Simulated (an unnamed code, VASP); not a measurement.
**Two plane-wave programs on AgB2**

Contents of INCAR:

```
SYSTEM = AgB2
ALGO = Normal ; EDIFF = 1E-8
ENCUT = 520 ; GGA = PE
ISIF = 2 ; ISMEAR = -1
LASPH = .TRUE. ; LCHARG = .FALSE.
LEFG = .TRUE. ; LREAL = .FALSE.
LWAVE = .FALSE. ; NBANDS = 16
NELM = 100 ; PREC = Accurate
SIGMA = 0.05
```

File KPOINTS:

```
k-points
0
G
  16 16 13
  0 0 0
```

POSCAR

```
AgB2
1.0
    3.0000016405      0.0000000000      0.0000000000
   -1.5000008203      2.5980776321      0.0000000000
    0.0000000000      0.0000000000      3.2400000000
Ag B
1 2
Direct
    0.0000000000      0.0000000000      0.0000000000
    0.3333333333      0.6666666667      0.5000000000
    0.6666666667      0.3333333333      0.5000000000
```

Input for the unnamed code:

```yaml
crystal:
  lattice:
    - [3.0000016405, 0.0, 0.0]
    - [-1.5000008203, 2.5980776321, 0.0]
    - [0.0, 0.0, 3.24]
  atoms:
    - { symbol: Ag, position: [0.0, 0.0, 0.0] }
    - { symbol: B, position: [0.3333333333, 0.6666666667, 0.5] }
    - { symbol: B, position: [0.6666666667, 0.3333333333, 0.5] }
kpoints:
  mp_grid: { grid: [16, 16, 13] }
  band_path:
    path:
      - [0.0, 0.0, 0.0]
      - [0.5, 0.0, 0.0]
      - [0.3333333333, 0.3333333333, 0.0]
      - [0.0, 0.0, 0.0]
      - [0.0, 0.0, 0.5]
      - [0.5, 0.0, 0.5]
      - [0.3333333333, 0.3333333333, 0.5]
      - [0.0, 0.0, 0.5]
      - [0.5, 0.0, 0.5]
    npoints: 14
scf:
  occupations: { method: fermi_dirac, width: 0.05 }
hamiltonian:
  xc: pbe
  pseudopotentials: { kind: paw }
output:
  forces: true
  stress: true
  eigenvalues: true
  efg: { contact_densities: true }
  populations: true
  bader: true
  dos: { projected: true, de: 0.2, e_range: [-14, 8] }
  write_density: true
  write_potential: true
  elf: true
  volumetric_format: npy
```

Alike in both runs: task electric field gradients; functional PBE; k mesh 16 × 16 × 13; occupations fermi-dirac, width 0.05 eV; no spin polarisation.

|  | VASP | unnamed code |
| --- | --- | --- |
| version | VASP 6.6.1 | unnamed code |
| potentials or method | VASP PAW PBE potentials, release 64 (Ag, B) | PAW with the unnamed code's default frozen-core files, scalar-relativistic |
| plane-wave cutoff (eV) | 520 | 420 |
| valence electrons in the cell | 17 | 25 |

|  | VASP | unnamed code | unnamed code less VASP |
| --- | --- | --- | --- |
| Vzz of the field gradient on the site that differs most (V/Å²) | 30.3 | 26.9 | -3.40 |

The two sets of potentials don't hold the same shells in valence. The unnamed code warned: «gradients_without_spin_orbit».

Cost of the runs:

|  | unnamed code | VASP |
| --- | --- | --- |
| wall time | 20 s | not given |
| run on | 1 thread | 1 core |
| processor | Intel Xeon 6975P-C (Granite Rapids) | AMD EPYC 7R43 (Zen 3) |
| launch command | `dft run input.yaml --threads 1 --pin off --max-ram 3072MiB --backend cpu --events-out ev --progress --plain --runs-dir out` | `mpirun -np 1 vasp_std > vasp.out` |

Each run was timed once on a shared host, so it is rough. A time includes anything else that the run computed. The unnamed code was a development build. These times show the scale of the cost.
